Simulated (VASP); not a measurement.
# La with LDA: from relaxation to properties, part 3 of 4

Aim: relax La, then compute properties on the relaxed cell. The start cell is built, not measured: it takes the structure of COD entry 9010991, Gd (space group 194 there), with all of its atoms replaced by other elements, volume scaled by an estimate. Left out of this account: 1 further run (relaxation: it shows nothing beyond the runs told).

VASP 6.6.1, plane waves and PAW; the level of theory is named at each step.

Still holding for the runs below: The k-mesh is coarse for a metal.

So far. Step 3 (Second relaxation): It ends with forces that vanish by symmetry and a pressure of 0.02 GPa. Step 4 (Density, ELF and potential (LDA)): In this run the pressure is 0.00 GPa, small enough to go on. The relaxed cell has a = 3.552, c = 5.863 Å (conventional setting).

## 5. Band structure (LDA)

Level of this step: LDA; plane waves and PAW (La) (VASP).

Levels along the symmetry lines show where the bands peak and cross; KPOINTS_OPT computes them in the converged potential.

File INCAR:

```
SYSTEM = La
PREC = Accurate
ENCUT = 400
EDIFF = 1E-06
NELM = 100
ISMEAR = 1
SIGMA = 0.2
LREAL = .FALSE.
ALGO = Normal
GGA = CA
LORBIT = 11
LWAVE = .FALSE.
LCHARG = .FALSE.
```

File POSCAR:

```
La
1.0
    3.5515475315      0.0000000000      0.0000000000
   -1.7757737657      3.0757303828      0.0000000000
    0.0000000000      0.0000000000      5.8630983306
La
2
Direct
    0.3333333330      0.6666666670      0.2500000000
    0.6666666670      0.3333333330      0.7500000000
```

File KPOINTS:

```
Automatic mesh
0
Gamma
6 6 4
0 0 0
```

File KPOINTS_OPT:

```
Line mode
16
Line-mode
Reciprocal
  0.00000000   0.00000000   0.00000000 GAMMA
  0.50000000   0.00000000   0.00000000 M

  0.50000000   0.00000000   0.00000000 M
  0.33333333   0.33333333   0.00000000 K

  0.33333333   0.33333333   0.00000000 K
  0.00000000   0.00000000   0.00000000 GAMMA

  0.00000000   0.00000000   0.00000000 GAMMA
  0.00000000   0.00000000   0.50000000 A

  0.00000000   0.00000000   0.50000000 A
  0.50000000   0.00000000   0.50000000 L

  0.50000000   0.00000000   0.50000000 L
  0.33333333   0.33333333   0.50000000 H

  0.33333333   0.33333333   0.50000000 H
  0.00000000   0.00000000   0.50000000 A

  0.50000000   0.00000000   0.50000000 L
  0.50000000   0.00000000   0.00000000 M

  0.33333333   0.33333333   0.00000000 K
  0.33333333   0.33333333   0.50000000 H
```

PAW data sets: La (LDA family, release 64).

Launch:

```console
$ mpirun -np 1 vasp_std
```

The program printed:

```text
[... set-up lines as in an earlier step ...]
 entering main loop
       N       E                     dE             d eps       ncg     rms          rms(c)
[... 12 cycles as in an earlier step ...]
   1 F= -.11076281E+02 E0= -.11076555E+02  d E =0.822115E-03
 Start KPOINTS_OPT (optional k-point list driver)
k-point batch [1-21\144]
       N       E                     dE             ncg
DAV:   1     0.241324281601E+04   -0.60387E+04      638
DAV:   2    -0.189348103344E+04   -0.43067E+04      950
DAV:   3    -0.259147948601E+04   -0.69800E+03     1100
DAV:   4    -0.267312750593E+04   -0.81648E+02     1252
DAV:   5    -0.267965197546E+04   -0.65245E+01     1052
DAV:   6    -0.268058374866E+04   -0.93177E+00     1244
DAV:   7    -0.268063508601E+04   -0.51337E-01     1060
DAV:   8    -0.268064117392E+04   -0.60879E-02     1252
DAV:   9    -0.268064185355E+04   -0.67963E-03     1108
DAV:  10    -0.268064196899E+04   -0.11543E-03     1156
DAV:  11    -0.268064198794E+04   -0.18955E-04      804
DAV:  12    -0.268064199147E+04   -0.35317E-05      756
DAV:  13    -0.268064199220E+04   -0.72922E-06      756
[...]
k-point batch [127-144\144]
       N       E                     dE             ncg
DAV:   1     0.395523980849E+04   -0.11232E+05      540
DAV:   2     0.387039556553E+03   -0.35682E+04      795
DAV:   3    -0.558228189506E+02   -0.44286E+03      968
DAV:   4    -0.110562166433E+03   -0.54739E+02     1080
DAV:   5    -0.117073765570E+03   -0.65116E+01      904
DAV:   6    -0.118132719968E+03   -0.10590E+01     1064
DAV:   7    -0.118202531215E+03   -0.69811E-01      960
DAV:   8    -0.118208142517E+03   -0.56113E-02     1064
DAV:   9    -0.118208582156E+03   -0.43964E-03      960
DAV:  10    -0.118208623181E+03   -0.41025E-04     1040
DAV:  11    -0.118208626621E+03   -0.34395E-05      728
DAV:  12    -0.118208626941E+03   -0.32092E-06      648
```

Wall time 91 s (1 MPI rank of Intel Xeon Platinum 8488C (Sapphire Rapids), shared host); peak memory 0.16 GiB.

Parts of OUTCAR (step 5):

```text
   NELECT =      22.0000    total number of electrons

 E-fermi :   9.0909

[... 21 parts as in an earlier step ...]

[... 1 further part left out ...]
```

Spin-orbit coupling is off here; with elements this heavy it splits and shifts levels by tenths of an eV or more.

Electronic bands along the path, in eV, zero at the Fermi level; # counts the bands kept:

```csv
point,#1,#2,#3,#4,#5
Γ,-2.94,-1.82,1.05,1.50,1.50
0.47 of the way,-1.61,-1.06,0.22,0.39,1.01
M,-1.89,-1.34,-1.13,1.47,1.53
0.47 of the way,-1.42,-1.14,-0.48,0.89,1.38
K,-1.59,0.47,0.47,0.70,0.97
0.47 of the way,-0.79,-0.36,-0.34,-0.31,0.70
Γ,-2.94,-1.82,1.05,1.50,1.50
0.47 of the way,-2.47,-1.70,0.89,1.38,1.48
A,-1.61,-1.61,0.77,0.77,1.58
0.47 of the way,-1.01,-1.01,0.03,0.03,1.11
L,-1.85,-1.85,-0.59,-0.59,1.75
0.47 of the way,-1.38,-1.38,-0.22,-0.22,1.14
H,-0.74,-0.74,-0.17,-0.17,1.33
0.53 of the way,-0.86,-0.86,0.20,0.20,0.69
A,-1.61,-1.61,0.77,0.77,1.58
jump to L,-1.85,-1.85,-0.59,-0.59,1.75
0.53 of the way,-1.98,-1.74,-0.28,0.04,1.24
M,-1.89,-1.34,-1.13,1.47,1.53
jump to K,-1.59,0.47,0.47,0.70,0.97
0.47 of the way,-1.22,-0.23,-0.23,0.60,1.23
H,-0.74,-0.74,-0.17,-0.17,1.33
```

The electronic bands as a text plot (rows in eV):

```
    1.7 |                               ****
    1.5 |*      ***          *******   *                **  *
    1.3 | *   ** * *            **  *       *  *       *  ***  **
    1.1 |  ***    * *      ** **     **       * **    *      **
    0.9 |* *  *    ***          * *          *    *  *
    0.7 |            ******* *   ***               **   *    **
    0.5 | *  *       * *                               *   *   *
    0.3 |  **       * *     *       *             **         *
    0.1 |             **   *          *         **  *           *
   -0.1 |    *      *  ** *          * *     ***     **   *   *
   -0.3 |          *     **             *                **
   -0.5 |               ***              ****              *   **
   -0.7 |     *          *                     *     *   *      *
   -0.9 |         **       *         *        * *   * *        *
   -1.1 |  *******      * *           *          ***        *
   -1.3 |       **          *       *  *     *                *
   -1.5 | *  **   *** **                               *    **
   -1.7 |   *        *       *  ****    **  *           ***
   -1.9 |*     ***         *  **          **               **
   -2.1 |  *                     *                       **
   -2.3 |                   *
   -2.4 |
   -2.6 | *                  *  *
   -2.8 |*                    **
         Γ      M    K        Γ   A       L    H       A|L M|K  H
```

There is no gap at this level.

## 6. Density of states (LDA)

A density of states needs more k-points than a total energy; ISMEAR = -5 takes tetrahedra, and LORBIT projects the states on the PAW spheres. The mesh is finer than in the run before.

INCAR, as its differences from that of step 5:

```diff
@@ -5,3 +5,3 @@
 NELM = 100
-ISMEAR = 1
+ISMEAR = -5
 SIGMA = 0.2
@@ -13 +13,2 @@
 LCHARG = .FALSE.
+NEDOS = 2001
```

POSCAR is that of step 5.

File KPOINTS:

```
Automatic mesh
0
Gamma
9 9 5
0 0 0
```

Launch:

```console
$ mpirun -np 1 vasp_std
```

The program printed:

```text
[... set-up lines as in an earlier step ...]
 entering main loop
       N       E                     dE             d eps       ncg     rms          rms(c)
DAV:   1     0.220776108848E+03    0.22078E+03   -0.70968E+03  1104   0.170E+03
DAV:   2     0.202514757399E+02   -0.20052E+03   -0.19880E+03  1668   0.345E+02
DAV:   3    -0.728820404144E+01   -0.27540E+02   -0.27260E+02  1864   0.145E+02
DAV:   4    -0.108264782689E+02   -0.35383E+01   -0.35240E+01  2153   0.452E+01
DAV:   5    -0.111211873534E+02   -0.29471E+00   -0.29757E+00  1816   0.122E+01    0.400E+00
DAV:   6    -0.110940154656E+02    0.27172E-01   -0.38411E-01  2160   0.534E+00    0.207E+00
DAV:   7    -0.110680974003E+02    0.25918E-01   -0.38410E-02  2016   0.148E+00    0.517E-01
DAV:   8    -0.110663206729E+02    0.17767E-02   -0.45516E-03  2160   0.529E-01    0.916E-02
DAV:   9    -0.110652595821E+02    0.10611E-02   -0.46529E-04  2080   0.172E-01    0.341E-02
DAV:  10    -0.110652630296E+02   -0.34476E-05   -0.29441E-05  2080   0.360E-02    0.362E-02
DAV:  11    -0.110652633084E+02   -0.27875E-06   -0.21052E-06  1528   0.113E-02
   1 F= -.11065263E+02 E0= -.11065263E+02  d E =0.000000E+00
 -----------------------------------------------------------------------------
|                                                                             |
|           W    W    AA    RRRRR   N    N  II  N    N   GGGG   !!!           |
|           W    W   A  A   R    R  NN   N  II  NN   N  G    G  !!!           |
|           W    W  A    A  R    R  N N  N  II  N N  N  G       !!!           |
|           W WW W  AAAAAA  RRRRR   N  N N  II  N  N N  G  GGG   !            |
|           WW  WW  A    A  R   R   N   NN  II  N   NN  G    G                |
|           W    W  A    A  R    R  N    N  II  N    N   GGGG   !!!           |
|                                                                             |
|     Tetrahedron method does not include variations of the Fermi             |
|     occupations, so forces and stress will be inaccurate. We suggest        |
|     using a different smearing scheme ISMEAR = 1 or 2 for metals in         |
|     relaxations.                                                            |
|                                                                             |
 -----------------------------------------------------------------------------
```

Run time: 28 s. Hardware: 1 MPI rank; peak memory 0.16 GiB.

Parts of OUTCAR (step 6):

```text
   k-points           NKPTS =     36   k-points in BZ     NKDIM =     36   number of bands    NBANDS=     15

   NELECT =      22.0000    total number of electrons

 E-fermi :   9.1857

 k-point     1 :       0.0000    0.0000    0.0000
  band No.  band energies     occupation
    ...
      6      -6.0763      2.00000
      7      -6.0366      2.00000
      8      -6.0366      2.00000
      9       6.1499      2.00000
     10       7.2708      2.00000
     11      10.1364      0.00000
     12      10.5939      0.00000
     13      10.5939      0.00000
     14      10.6845      0.00000
     15      10.7825      0.00000

  Total        0.2367496      0.2367496      0.2602208      0.0000000      0.0000000     -0.0000000
  in kB        5.9225239      5.9225239      6.5096775      0.0000000      0.0000000     -0.0000000
  external PRESSURE =       6.1182418 kB  Pullay stress =       0.0000000 kB

  FREE ENERGIE OF THE ION-ELECTRON SYSTEM (eV)
  ---------------------------------------------------
  free  energy   TOTEN  =       -11.0652633084 eV

  energy  without entropy=      -11.0652633084  energy(sigma->0) =      -11.06526331

[... 8 parts as in an earlier step ...]

[... 9 further parts left out ...]
```

With tetrahedra the forces and stress of a metal are not exact derivatives of the energy.

This step gave:

| Property | Result |
| --- | --- |
| SCF cycles | 11 |
| irreducible k-points | 36 |
| free energy (TOTEN) | -11.07 eV |
| Fermi energy | 9.186 eV |
| pressure | 0.6118 GPa |
| DOS at the Fermi level | 3.009 states/eV/cell |

The density of states has structure finer than the step of the table below, so its rows give means over 0.25 eV, whole bins alone (the curve runs from -12.0 to 1.21 eV). Peaks (eV: height): total -1.280: 4.70, -0.297: 6.44, 0.204: 4.56, 0.725: 5.08; La d -1.280: 1.46, -0.297: 2.33, 0.089: 1.57, 0.725: 1.53; La f 0.204: 0.695, 0.821: 1.41.

States under -12.0 eV and over 1.2 eV are left out. Density of states against energy, zero at the Fermi level; means over each step; values in states/eV/cell:

```csv
energy (eV),total,La d,La f
-3.25,0,0,0
-3.00,0.00312,0,0
-2.75,0.0474,0,0
-2.50,0.118,0.00107,0
-2.25,0.167,0.00388,6.7e-5
-2.00,0.803,0.210,0.00523
-1.75,2.21,0.670,0.0289
-1.50,4.04,1.28,0.0837
-1.25,3.78,1.22,0.105
-1.00,2.76,0.963,0.103
-0.75,2.10,0.745,0.0870
-0.50,2.52,0.959,0.138
-0.25,4.26,1.55,0.330
0.00,3.25,1.18,0.385
0.25,3.59,1.20,0.568
0.50,1.57,0.505,0.330
0.75,4.46,1.32,1.23
1.00,3.63,0.904,1.26
```

The finer mesh and the other smearing move the Fermi level by +0.09 eV from the 6×6×4 run, one measure of the sampling error in the zero of the bands above. Of the states within 0.3 eV of the Fermi level, the largest shares in the PAW spheres are La d 36 % and La f 12 %. The rest lies in smaller channels or between the spheres.

## 7. Core-level energies (LDA)

ICORELEVEL = 1 prints the core eigenvalues in the potential of the ground state.

INCAR, as its differences from that of step 6:

```diff
@@ -5,3 +5,3 @@
 NELM = 100
-ISMEAR = -5
+ISMEAR = 1
 SIGMA = 0.2
@@ -13,2 +13,2 @@
 LCHARG = .FALSE.
-NEDOS = 2001
+ICORELEVEL = 1
```

POSCAR is that of step 6.

File KPOINTS:

```
Automatic mesh
0
Gamma
6 6 4
0 0 0
```

Launch:

```console
$ mpirun -np 1 vasp_std
```

The program printed:

```text
[... set-up lines as in an earlier step ...]
 entering main loop
       N       E                     dE             d eps       ncg     rms          rms(c)
[... 12 cycles as in an earlier step ...]
   1 F= -.11076281E+02 E0= -.11076555E+02  d E =0.822115E-03
```

It took 15 s on 1 MPI rank; peak memory 0.15 GiB.

OUTCAR, selected parts (step 7):

```text
   NELECT =      22.0000    total number of electrons

 the core state eigenenergies are
   1-  1s -38489.4237  2s  -6121.1856  2p  -5492.9823  3s  -1296.4929  3p  -1095.1505
       3d   -804.1022  4s   -248.3514  4p   -182.6928  4d    -87.3813
   2-  1s -38489.4237  2s  -6121.1856  2p  -5492.9823  3s  -1296.4929  3p  -1095.1505
       3d   -804.1022  4s   -248.3514  4p   -182.6928  4d    -87.3813

 E-fermi :   9.0909

[... 20 parts as in an earlier step ...]

[... 1 further part left out ...]
```

These are scalar-relativistic Kohn-Sham levels of the ground state, with no core hole, so they are not binding energies.

Numbers from this step:

```
SCF cycles           : 12
irreducible k-points : 21
free energy (TOTEN)  : -11.08 eV
Fermi energy         : 9.091 eV
pressure             : 0.004964 GPa
```

Kohn-Sham core levels. Core levels, by row:

```csv
atom,shell,level below the Fermi level (eV)
La1,1s,38498
La1,2s,6130
La1,2p,5502
La1,3s,1306
La1,3p,1104
La1,3d,813.2
La1,4s,257.4
La1,4p,191.8
La1,4d,96.47
La2,1s,38498
La2,2s,6130
La2,2p,5502
La2,3s,1306
La2,3p,1104
La2,3d,813.2
La2,4s,257.4
La2,4p,191.8
La2,4d,96.47
```

Atoms of one element give levels within 0.1 eV of each other.

(Part 3 of 4 ends here.)

[Lines on the potential files, build, host, timing and source positions are cut from VASP's logs without a mark.]

[Logs are printed without paths, hosts, clocks, repeated set-up lines and the standing remarks that a program may print on its own settings, such as how far it seeks lower states.]

[Hosts, paths, dates, database ids (printed as entryN), source tags and the programs' standing remarks are cut or masked in the printed files.]

[A measured line is paired with the nearest computed mode of its activity, which favours agreement.]

[In band tables of VASP the shares of atoms and orbitals are scaled to a sum of 1 inside the atoms' spheres.]
